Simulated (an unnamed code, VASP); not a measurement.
# Ge (Germanium): VASP beside the unnamed code, part 2 of 5

Wanted: the spread between two codes on one cell, functional and k mesh. The structure shown is the end of the unnamed-code relaxation below.

VASP 6.6.1 and the unnamed code.

So far: Starting point; the unnamed code: relaxation, r2SCAN.

## 3. VASP: single point, r2SCAN, pair 1

Level of this step: r2SCAN; plane waves and PAW (Ge_d) (VASP).

The same cell, functional, mesh and smearing now go to VASP, with its own data sets.

Lines of VASP's logs that name or quote its potential files are left out.

The input, INCAR:

```
SYSTEM = Ge
PREC = Accurate
ENCUT = 550
EDIFF = 1E-06
NELM = 120
ISMEAR = 0
SIGMA = 0.02
LREAL = .FALSE.
ALGO = Normal
METAGGA = R2SCAN
LASPH = .TRUE.
NBANDS = 20
LORBIT = 11
LWAVE = .FALSE.
LCHARG = .FALSE.
ISIF = 2
ISYM = 2
GGA_COMPAT = .FALSE.
EFERMI = MIDGAP
LMIXTAU = .TRUE.
KPAR = 2
```

The input, POSCAR:

```
Ge
1.0
   -0.0000632074      2.7389852620      2.7389852620
    2.7389852620     -0.0000632074      2.7389852620
    2.7389852620      2.7389852620     -0.0000632074
Ge
2
Direct
    0.5000000000      0.5000000000      0.4999570868
    0.7500000000      0.7500000000      0.7499570868
```

The input, KPOINTS:

```
Points of the shifted mesh
1728
Reciprocal
 0.0416666667  0.0416666667  0.0416666667 1
 0.0416666667  0.0416666667  0.1250000000 1
 0.0416666667  0.0416666667  0.2083333333 1
 0.0416666667  0.0416666667  0.2916666667 1
 0.0416666667  0.0416666667  0.3750000000 1
 0.0416666667  0.0416666667  0.4583333333 1
 0.0416666667  0.0416666667  0.5416666667 1
 0.0416666667  0.0416666667  0.6250000000 1
 0.0416666667  0.0416666667  0.7083333333 1
 0.0416666667  0.0416666667  0.7916666667 1
 0.0416666667  0.0416666667  0.8750000000 1
 0.0416666667  0.0416666667  0.9583333333 1
 0.0416666667  0.1250000000  0.0416666667 1
 0.0416666667  0.1250000000  0.1250000000 1
 0.0416666667  0.1250000000  0.2083333333 1
 0.0416666667  0.1250000000  0.2916666667 1
 0.0416666667  0.1250000000  0.3750000000 1
 0.0416666667  0.1250000000  0.4583333333 1
 0.0416666667  0.1250000000  0.5416666667 1
 0.0416666667  0.1250000000  0.6250000000 1
 0.0416666667  0.1250000000  0.7083333333 1
 0.0416666667  0.1250000000  0.7916666667 1
 0.0416666667  0.1250000000  0.8750000000 1
 0.0416666667  0.1250000000  0.9583333333 1
 0.0416666667  0.2083333333  0.0416666667 1
 0.0416666667  0.2083333333  0.1250000000 1
 0.0416666667  0.2083333333  0.2083333333 1
 0.0416666667  0.2083333333  0.2916666667 1
 0.0416666667  0.2083333333  0.3750000000 1
 0.0416666667  0.2083333333  0.4583333333 1
 0.0416666667  0.2083333333  0.5416666667 1
 0.0416666667  0.2083333333  0.6250000000 1
 0.0416666667  0.2083333333  0.7083333333 1
 0.0416666667  0.2083333333  0.7916666667 1
 0.0416666667  0.2083333333  0.8750000000 1
 0.0416666667  0.2083333333  0.9583333333 1
 0.0416666667  0.2916666667  0.0416666667 1
 0.0416666667  0.2916666667  0.1250000000 1
 0.0416666667  0.2916666667  0.2083333333 1
 0.0416666667  0.2916666667  0.2916666667 1
 0.0416666667  0.2916666667  0.3750000000 1
 0.0416666667  0.2916666667  0.4583333333 1
 0.0416666667  0.2916666667  0.5416666667 1
 0.0416666667  0.2916666667  0.6250000000 1
 0.0416666667  0.2916666667  0.7083333333 1
 0.0416666667  0.2916666667  0.7916666667 1
 0.0416666667  0.2916666667  0.8750000000 1
 0.0416666667  0.2916666667  0.9583333333 1
 0.0416666667  0.3750000000  0.0416666667 1
 0.0416666667  0.3750000000  0.1250000000 1
 0.0416666667  0.3750000000  0.2083333333 1
 0.0416666667  0.3750000000  0.2916666667 1
 0.0416666667  0.3750000000  0.3750000000 1
 0.0416666667  0.3750000000  0.4583333333 1
 0.0416666667  0.3750000000  0.5416666667 1
 0.0416666667  0.3750000000  0.6250000000 1
 0.0416666667  0.3750000000  0.7083333333 1
 0.0416666667  0.3750000000  0.7916666667 1
 0.0416666667  0.3750000000  0.8750000000 1
 0.0416666667  0.3750000000  0.9583333333 1
 0.0416666667  0.4583333333  0.0416666667 1
 0.0416666667  0.4583333333  0.1250000000 1
 0.0416666667  0.4583333333  0.2083333333 1
 0.0416666667  0.4583333333  0.2916666667 1
 0.0416666667  0.4583333333  0.3750000000 1
 0.0416666667  0.4583333333  0.4583333333 1
 0.0416666667  0.4583333333  0.5416666667 1
 0.0416666667  0.4583333333  0.6250000000 1
 0.0416666667  0.4583333333  0.7083333333 1
 0.0416666667  0.4583333333  0.7916666667 1
 0.0416666667  0.4583333333  0.8750000000 1
 0.0416666667  0.4583333333  0.9583333333 1
 0.0416666667  0.5416666667  0.0416666667 1
 0.0416666667  0.5416666667  0.1250000000 1
 0.0416666667  0.5416666667  0.2083333333 1
 0.0416666667  0.5416666667  0.2916666667 1
 0.0416666667  0.5416666667  0.3750000000 1
 0.0416666667  0.5416666667  0.4583333333 1
 0.0416666667  0.5416666667  0.5416666667 1
 0.0416666667  0.5416666667  0.6250000000 1
 0.0416666667  0.5416666667  0.7083333333 1
 0.0416666667  0.5416666667  0.7916666667 1
 0.0416666667  0.5416666667  0.8750000000 1
 0.0416666667  0.5416666667  0.9583333333 1
 0.0416666667  0.6250000000  0.0416666667 1
 0.0416666667  0.6250000000  0.1250000000 1
 0.0416666667  0.6250000000  0.2083333333 1
 0.0416666667  0.6250000000  0.2916666667 1
 0.0416666667  0.6250000000  0.3750000000 1
 0.0416666667  0.6250000000  0.4583333333 1
 0.0416666667  0.6250000000  0.5416666667 1
 0.0416666667  0.6250000000  0.6250000000 1
 0.0416666667  0.6250000000  0.7083333333 1
 0.0416666667  0.6250000000  0.7916666667 1
 0.0416666667  0.6250000000  0.8750000000 1
 0.0416666667  0.6250000000  0.9583333333 1
 0.0416666667  0.7083333333  0.0416666667 1
 0.0416666667  0.7083333333  0.1250000000 1
 0.0416666667  0.7083333333  0.2083333333 1
 0.0416666667  0.7083333333  0.2916666667 1
 0.0416666667  0.7083333333  0.3750000000 1
 0.0416666667  0.7083333333  0.4583333333 1
 0.0416666667  0.7083333333  0.5416666667 1
 0.0416666667  0.7083333333  0.6250000000 1
 0.0416666667  0.7083333333  0.7083333333 1
 0.0416666667  0.7083333333  0.7916666667 1
 0.0416666667  0.7083333333  0.8750000000 1
 0.0416666667  0.7083333333  0.9583333333 1
 0.0416666667  0.7916666667  0.0416666667 1
 0.0416666667  0.7916666667  0.1250000000 1
 0.0416666667  0.7916666667  0.2083333333 1
 0.0416666667  0.7916666667  0.2916666667 1
[... 1390 lines left out ...]
 0.8750000000  0.4583333333  0.1250000000 1
 0.8750000000  0.4583333333  0.2083333333 1
 0.8750000000  0.4583333333  0.2916666667 1
 0.8750000000  0.4583333333  0.3750000000 1
 0.8750000000  0.4583333333  0.4583333333 1
 0.8750000000  0.4583333333  0.5416666667 1
 0.8750000000  0.4583333333  0.6250000000 1
 0.8750000000  0.4583333333  0.7083333333 1
 0.8750000000  0.4583333333  0.7916666667 1
 0.8750000000  0.4583333333  0.8750000000 1
 0.8750000000  0.4583333333  0.9583333333 1
 0.8750000000  0.5416666667  0.0416666667 1
 0.8750000000  0.5416666667  0.1250000000 1
 0.8750000000  0.5416666667  0.2083333333 1
 0.8750000000  0.5416666667  0.2916666667 1
 0.8750000000  0.5416666667  0.3750000000 1
 0.8750000000  0.5416666667  0.4583333333 1
 0.8750000000  0.5416666667  0.5416666667 1
 0.8750000000  0.5416666667  0.6250000000 1
 0.8750000000  0.5416666667  0.7083333333 1
 0.8750000000  0.5416666667  0.7916666667 1
 0.8750000000  0.5416666667  0.8750000000 1
 0.8750000000  0.5416666667  0.9583333333 1
 0.8750000000  0.6250000000  0.0416666667 1
 0.8750000000  0.6250000000  0.1250000000 1
 0.8750000000  0.6250000000  0.2083333333 1
 0.8750000000  0.6250000000  0.2916666667 1
 0.8750000000  0.6250000000  0.3750000000 1
 0.8750000000  0.6250000000  0.4583333333 1
 0.8750000000  0.6250000000  0.5416666667 1
 0.8750000000  0.6250000000  0.6250000000 1
 0.8750000000  0.6250000000  0.7083333333 1
 0.8750000000  0.6250000000  0.7916666667 1
 0.8750000000  0.6250000000  0.8750000000 1
 0.8750000000  0.6250000000  0.9583333333 1
 0.8750000000  0.7083333333  0.0416666667 1
 0.8750000000  0.7083333333  0.1250000000 1
 0.8750000000  0.7083333333  0.2083333333 1
 0.8750000000  0.7083333333  0.2916666667 1
 0.8750000000  0.7083333333  0.3750000000 1
 0.8750000000  0.7083333333  0.4583333333 1
 0.8750000000  0.7083333333  0.5416666667 1
 0.8750000000  0.7083333333  0.6250000000 1
 0.8750000000  0.7083333333  0.7083333333 1
 0.8750000000  0.7083333333  0.7916666667 1
 0.8750000000  0.7083333333  0.8750000000 1
 0.8750000000  0.7083333333  0.9583333333 1
 0.8750000000  0.7916666667  0.0416666667 1
 0.8750000000  0.7916666667  0.1250000000 1
 0.8750000000  0.7916666667  0.2083333333 1
 0.8750000000  0.7916666667  0.2916666667 1
 0.8750000000  0.7916666667  0.3750000000 1
 0.8750000000  0.7916666667  0.4583333333 1
 0.8750000000  0.7916666667  0.5416666667 1
 0.8750000000  0.7916666667  0.6250000000 1
 0.8750000000  0.7916666667  0.7083333333 1
 0.8750000000  0.7916666667  0.7916666667 1
 0.8750000000  0.7916666667  0.8750000000 1
 0.8750000000  0.7916666667  0.9583333333 1
 0.8750000000  0.8750000000  0.0416666667 1
 0.8750000000  0.8750000000  0.1250000000 1
 0.8750000000  0.8750000000  0.2083333333 1
 0.8750000000  0.8750000000  0.2916666667 1
 0.8750000000  0.8750000000  0.3750000000 1
 0.8750000000  0.8750000000  0.4583333333 1
 0.8750000000  0.8750000000  0.5416666667 1
 0.8750000000  0.8750000000  0.6250000000 1
 0.8750000000  0.8750000000  0.7083333333 1
 0.8750000000  0.8750000000  0.7916666667 1
 0.8750000000  0.8750000000  0.8750000000 1
 0.8750000000  0.8750000000  0.9583333333 1
 0.8750000000  0.9583333333  0.0416666667 1
 0.8750000000  0.9583333333  0.1250000000 1
 0.8750000000  0.9583333333  0.2083333333 1
 0.8750000000  0.9583333333  0.2916666667 1
 0.8750000000  0.9583333333  0.3750000000 1
 0.8750000000  0.9583333333  0.4583333333 1
 0.8750000000  0.9583333333  0.5416666667 1
 0.8750000000  0.9583333333  0.6250000000 1
 0.8750000000  0.9583333333  0.7083333333 1
 0.8750000000  0.9583333333  0.7916666667 1
 0.8750000000  0.9583333333  0.8750000000 1
 0.8750000000  0.9583333333  0.9583333333 1
 0.9583333333  0.0416666667  0.0416666667 1
 0.9583333333  0.0416666667  0.1250000000 1
 0.9583333333  0.0416666667  0.2083333333 1
 0.9583333333  0.0416666667  0.2916666667 1
 0.9583333333  0.0416666667  0.3750000000 1
 0.9583333333  0.0416666667  0.4583333333 1
 0.9583333333  0.0416666667  0.5416666667 1
 0.9583333333  0.0416666667  0.6250000000 1
 0.9583333333  0.0416666667  0.7083333333 1
 0.9583333333  0.0416666667  0.7916666667 1
 0.9583333333  0.0416666667  0.8750000000 1
 0.9583333333  0.0416666667  0.9583333333 1
 0.9583333333  0.1250000000  0.0416666667 1
 0.9583333333  0.1250000000  0.1250000000 1
 0.9583333333  0.1250000000  0.2083333333 1
 0.9583333333  0.1250000000  0.2916666667 1
 0.9583333333  0.1250000000  0.3750000000 1
 0.9583333333  0.1250000000  0.4583333333 1
 0.9583333333  0.1250000000  0.5416666667 1
 0.9583333333  0.1250000000  0.6250000000 1
 0.9583333333  0.1250000000  0.7083333333 1
 0.9583333333  0.1250000000  0.7916666667 1
 0.9583333333  0.1250000000  0.8750000000 1
 0.9583333333  0.1250000000  0.9583333333 1
 0.9583333333  0.2083333333  0.0416666667 1
 0.9583333333  0.2083333333  0.1250000000 1
 0.9583333333  0.2083333333  0.2083333333 1
 0.9583333333  0.2083333333  0.2916666667 1
 0.9583333333  0.2083333333  0.3750000000 1
 0.9583333333  0.2083333333  0.4583333333 1
 0.9583333333  0.2083333333  0.5416666667 1
 0.9583333333  0.2083333333  0.6250000000 1
 0.9583333333  0.2083333333  0.7083333333 1
 0.9583333333  0.2083333333  0.7916666667 1
 0.9583333333  0.2083333333  0.8750000000 1
 0.9583333333  0.2083333333  0.9583333333 1
 0.9583333333  0.2916666667  0.0416666667 1
 0.9583333333  0.2916666667  0.1250000000 1
 0.9583333333  0.2916666667  0.2083333333 1
 0.9583333333  0.2916666667  0.2916666667 1
 0.9583333333  0.2916666667  0.3750000000 1
 0.9583333333  0.2916666667  0.4583333333 1
 0.9583333333  0.2916666667  0.5416666667 1
 0.9583333333  0.2916666667  0.6250000000 1
 0.9583333333  0.2916666667  0.7083333333 1
 0.9583333333  0.2916666667  0.7916666667 1
 0.9583333333  0.2916666667  0.8750000000 1
 0.9583333333  0.2916666667  0.9583333333 1
 0.9583333333  0.3750000000  0.0416666667 1
 0.9583333333  0.3750000000  0.1250000000 1
 0.9583333333  0.3750000000  0.2083333333 1
 0.9583333333  0.3750000000  0.2916666667 1
 0.9583333333  0.3750000000  0.3750000000 1
 0.9583333333  0.3750000000  0.4583333333 1
 0.9583333333  0.3750000000  0.5416666667 1
 0.9583333333  0.3750000000  0.6250000000 1
 0.9583333333  0.3750000000  0.7083333333 1
 0.9583333333  0.3750000000  0.7916666667 1
 0.9583333333  0.3750000000  0.8750000000 1
 0.9583333333  0.3750000000  0.9583333333 1
 0.9583333333  0.4583333333  0.0416666667 1
 0.9583333333  0.4583333333  0.1250000000 1
 0.9583333333  0.4583333333  0.2083333333 1
 0.9583333333  0.4583333333  0.2916666667 1
 0.9583333333  0.4583333333  0.3750000000 1
 0.9583333333  0.4583333333  0.4583333333 1
 0.9583333333  0.4583333333  0.5416666667 1
 0.9583333333  0.4583333333  0.6250000000 1
 0.9583333333  0.4583333333  0.7083333333 1
 0.9583333333  0.4583333333  0.7916666667 1
 0.9583333333  0.4583333333  0.8750000000 1
 0.9583333333  0.4583333333  0.9583333333 1
 0.9583333333  0.5416666667  0.0416666667 1
 0.9583333333  0.5416666667  0.1250000000 1
 0.9583333333  0.5416666667  0.2083333333 1
 0.9583333333  0.5416666667  0.2916666667 1
 0.9583333333  0.5416666667  0.3750000000 1
 0.9583333333  0.5416666667  0.4583333333 1
 0.9583333333  0.5416666667  0.5416666667 1
 0.9583333333  0.5416666667  0.6250000000 1
 0.9583333333  0.5416666667  0.7083333333 1
 0.9583333333  0.5416666667  0.7916666667 1
 0.9583333333  0.5416666667  0.8750000000 1
 0.9583333333  0.5416666667  0.9583333333 1
 0.9583333333  0.6250000000  0.0416666667 1
 0.9583333333  0.6250000000  0.1250000000 1
 0.9583333333  0.6250000000  0.2083333333 1
 0.9583333333  0.6250000000  0.2916666667 1
 0.9583333333  0.6250000000  0.3750000000 1
 0.9583333333  0.6250000000  0.4583333333 1
 0.9583333333  0.6250000000  0.5416666667 1
 0.9583333333  0.6250000000  0.6250000000 1
 0.9583333333  0.6250000000  0.7083333333 1
 0.9583333333  0.6250000000  0.7916666667 1
 0.9583333333  0.6250000000  0.8750000000 1
 0.9583333333  0.6250000000  0.9583333333 1
 0.9583333333  0.7083333333  0.0416666667 1
 0.9583333333  0.7083333333  0.1250000000 1
 0.9583333333  0.7083333333  0.2083333333 1
 0.9583333333  0.7083333333  0.2916666667 1
 0.9583333333  0.7083333333  0.3750000000 1
 0.9583333333  0.7083333333  0.4583333333 1
 0.9583333333  0.7083333333  0.5416666667 1
 0.9583333333  0.7083333333  0.6250000000 1
 0.9583333333  0.7083333333  0.7083333333 1
 0.9583333333  0.7083333333  0.7916666667 1
 0.9583333333  0.7083333333  0.8750000000 1
 0.9583333333  0.7083333333  0.9583333333 1
 0.9583333333  0.7916666667  0.0416666667 1
 0.9583333333  0.7916666667  0.1250000000 1
 0.9583333333  0.7916666667  0.2083333333 1
 0.9583333333  0.7916666667  0.2916666667 1
 0.9583333333  0.7916666667  0.3750000000 1
 0.9583333333  0.7916666667  0.4583333333 1
 0.9583333333  0.7916666667  0.5416666667 1
 0.9583333333  0.7916666667  0.6250000000 1
 0.9583333333  0.7916666667  0.7083333333 1
 0.9583333333  0.7916666667  0.7916666667 1
 0.9583333333  0.7916666667  0.8750000000 1
 0.9583333333  0.7916666667  0.9583333333 1
 0.9583333333  0.8750000000  0.0416666667 1
 0.9583333333  0.8750000000  0.1250000000 1
 0.9583333333  0.8750000000  0.2083333333 1
 0.9583333333  0.8750000000  0.2916666667 1
 0.9583333333  0.8750000000  0.3750000000 1
 0.9583333333  0.8750000000  0.4583333333 1
 0.9583333333  0.8750000000  0.5416666667 1
 0.9583333333  0.8750000000  0.6250000000 1
 0.9583333333  0.8750000000  0.7083333333 1
 0.9583333333  0.8750000000  0.7916666667 1
 0.9583333333  0.8750000000  0.8750000000 1
 0.9583333333  0.8750000000  0.9583333333 1
 0.9583333333  0.9583333333  0.0416666667 1
 0.9583333333  0.9583333333  0.1250000000 1
 0.9583333333  0.9583333333  0.2083333333 1
 0.9583333333  0.9583333333  0.2916666667 1
 0.9583333333  0.9583333333  0.3750000000 1
 0.9583333333  0.9583333333  0.4583333333 1
 0.9583333333  0.9583333333  0.5416666667 1
 0.9583333333  0.9583333333  0.6250000000 1
 0.9583333333  0.9583333333  0.7083333333 1
 0.9583333333  0.9583333333  0.7916666667 1
 0.9583333333  0.9583333333  0.8750000000 1
 0.9583333333  0.9583333333  0.9583333333 1
```

PAW data sets: Ge_d (PBE family, release 64).

The run is started by

```sh
$ mpirun -np 2 vasp_std
```

Log:

```text
[banner, memory and clock lines left out]
running    2 mpi-ranks, on    1 nodes
 distrk:  each k-point on    1 cores,    2 groups
 distr:  one band on    1 cores,    1 groups

 POSCAR found type information on POSCAR Ge
 POSCAR found :  1 types and       2 ions
|                                                                             |
|               ----> ADVICE to this user running VASP <----                  |
|                                                                             |
|     You enforced a specific xc type in the INCAR file but a different       |
|     [... a line on the potential file left out ...]
|     I HOPE YOU KNOW WHAT YOU ARE DOING!                                     |
|                                                                             |

 LDA part: xc-table for (None), standard interpolation
 POSCAR, INCAR and KPOINTS ok, starting setup
 FFT: planning ... GRIDC
 FFT: planning ... GRID_SOFT
 FFT: planning ... GRID
 WAVECAR not read
 entering main loop
       N       E                     dE             d eps       ncg     rms          rms(c)
DAV:   1     0.170436950638E+03    0.17044E+03   -0.15670E+04 74836   0.421E+03
DAV:   2    -0.392301859123E+01   -0.17436E+03   -0.16941E+03 69284   0.628E+02
DAV:   3    -0.294641228048E+02   -0.25541E+02   -0.25338E+02 77200   0.150E+02
DAV:   4    -0.302748188082E+02   -0.81070E+00   -0.80996E+00 78768   0.315E+01
DAV:   5    -0.302879881409E+02   -0.13169E-01   -0.13169E-01 77008   0.432E+00    0.381E+00
DAV:   6    -0.276234655135E+02    0.26645E+01   -0.33474E-01 81012   0.104E+01    0.221E+00
DAV:   7    -0.280643320939E+02   -0.44087E+00   -0.37439E-01 93148   0.933E+00    0.369E-01
DAV:   8    -0.276155554278E+02    0.44878E+00   -0.97390E-02 90912   0.508E+00    0.145E-01
DAV:   9    -0.275085193641E+02    0.10704E+00   -0.88263E-02 69140   0.221E+00    0.687E-02
DAV:  10    -0.275353335730E+02   -0.26814E-01   -0.31268E-02 69244   0.187E+00    0.478E-02
DAV:  11    -0.276144039917E+02   -0.79070E-01   -0.26021E-02 69148   0.960E-01    0.331E-02
DAV:  12    -0.276151199358E+02   -0.71594E-03   -0.50866E-04 76272   0.219E-01    0.276E-02
DAV:  13    -0.276152028537E+02   -0.82918E-04   -0.38669E-05 75164   0.607E-02    0.246E-02
DAV:  14    -0.276152912895E+02   -0.88436E-04   -0.74507E-05 86852   0.160E-01    0.103E-02
DAV:  15    -0.276154448987E+02   -0.15361E-03   -0.10407E-04 75028   0.134E-01    0.980E-03
DAV:  16    -0.276154461914E+02   -0.12927E-05   -0.44232E-06 69068   0.227E-02    0.926E-03
DAV:  17    -0.276154446833E+02    0.15082E-05   -0.20557E-07 47600   0.523E-03    0.861E-03
DAV:  18    -0.276154598244E+02   -0.15141E-04   -0.24825E-06 56384   0.223E-02    0.276E-03
DAV:  19    -0.276154624520E+02   -0.26277E-05   -0.16584E-07 38968   0.796E-03    0.774E-03
DAV:  20    -0.276154608438E+02    0.16082E-05   -0.34094E-07 37508   0.135E-02    0.317E-03
DAV:  21    -0.276154600258E+02    0.81796E-06   -0.16473E-07 40600   0.531E-03
   1 F= -.27615460E+02 E0= -.27615460E+02  d E =-.474579-167
```

Hardware: 2 MPI ranks of Intel Xeon Platinum 8488C (Sapphire Rapids), shared host.

(Continued in part 3 of 5.)

[Lines on the potential files, build, host, timing and source positions are cut from VASP's logs without a mark.]

[Logs are printed without paths, hosts, clocks, repeated set-up lines and the standing remarks that a program may print on its own settings, such as how far it seeks lower states.]

[Hosts, paths, dates, database ids (printed as entryN), source tags and the programs' standing remarks are cut or masked in the printed files.]

[VASP runs that did not converge can be left out without a line of their own.]
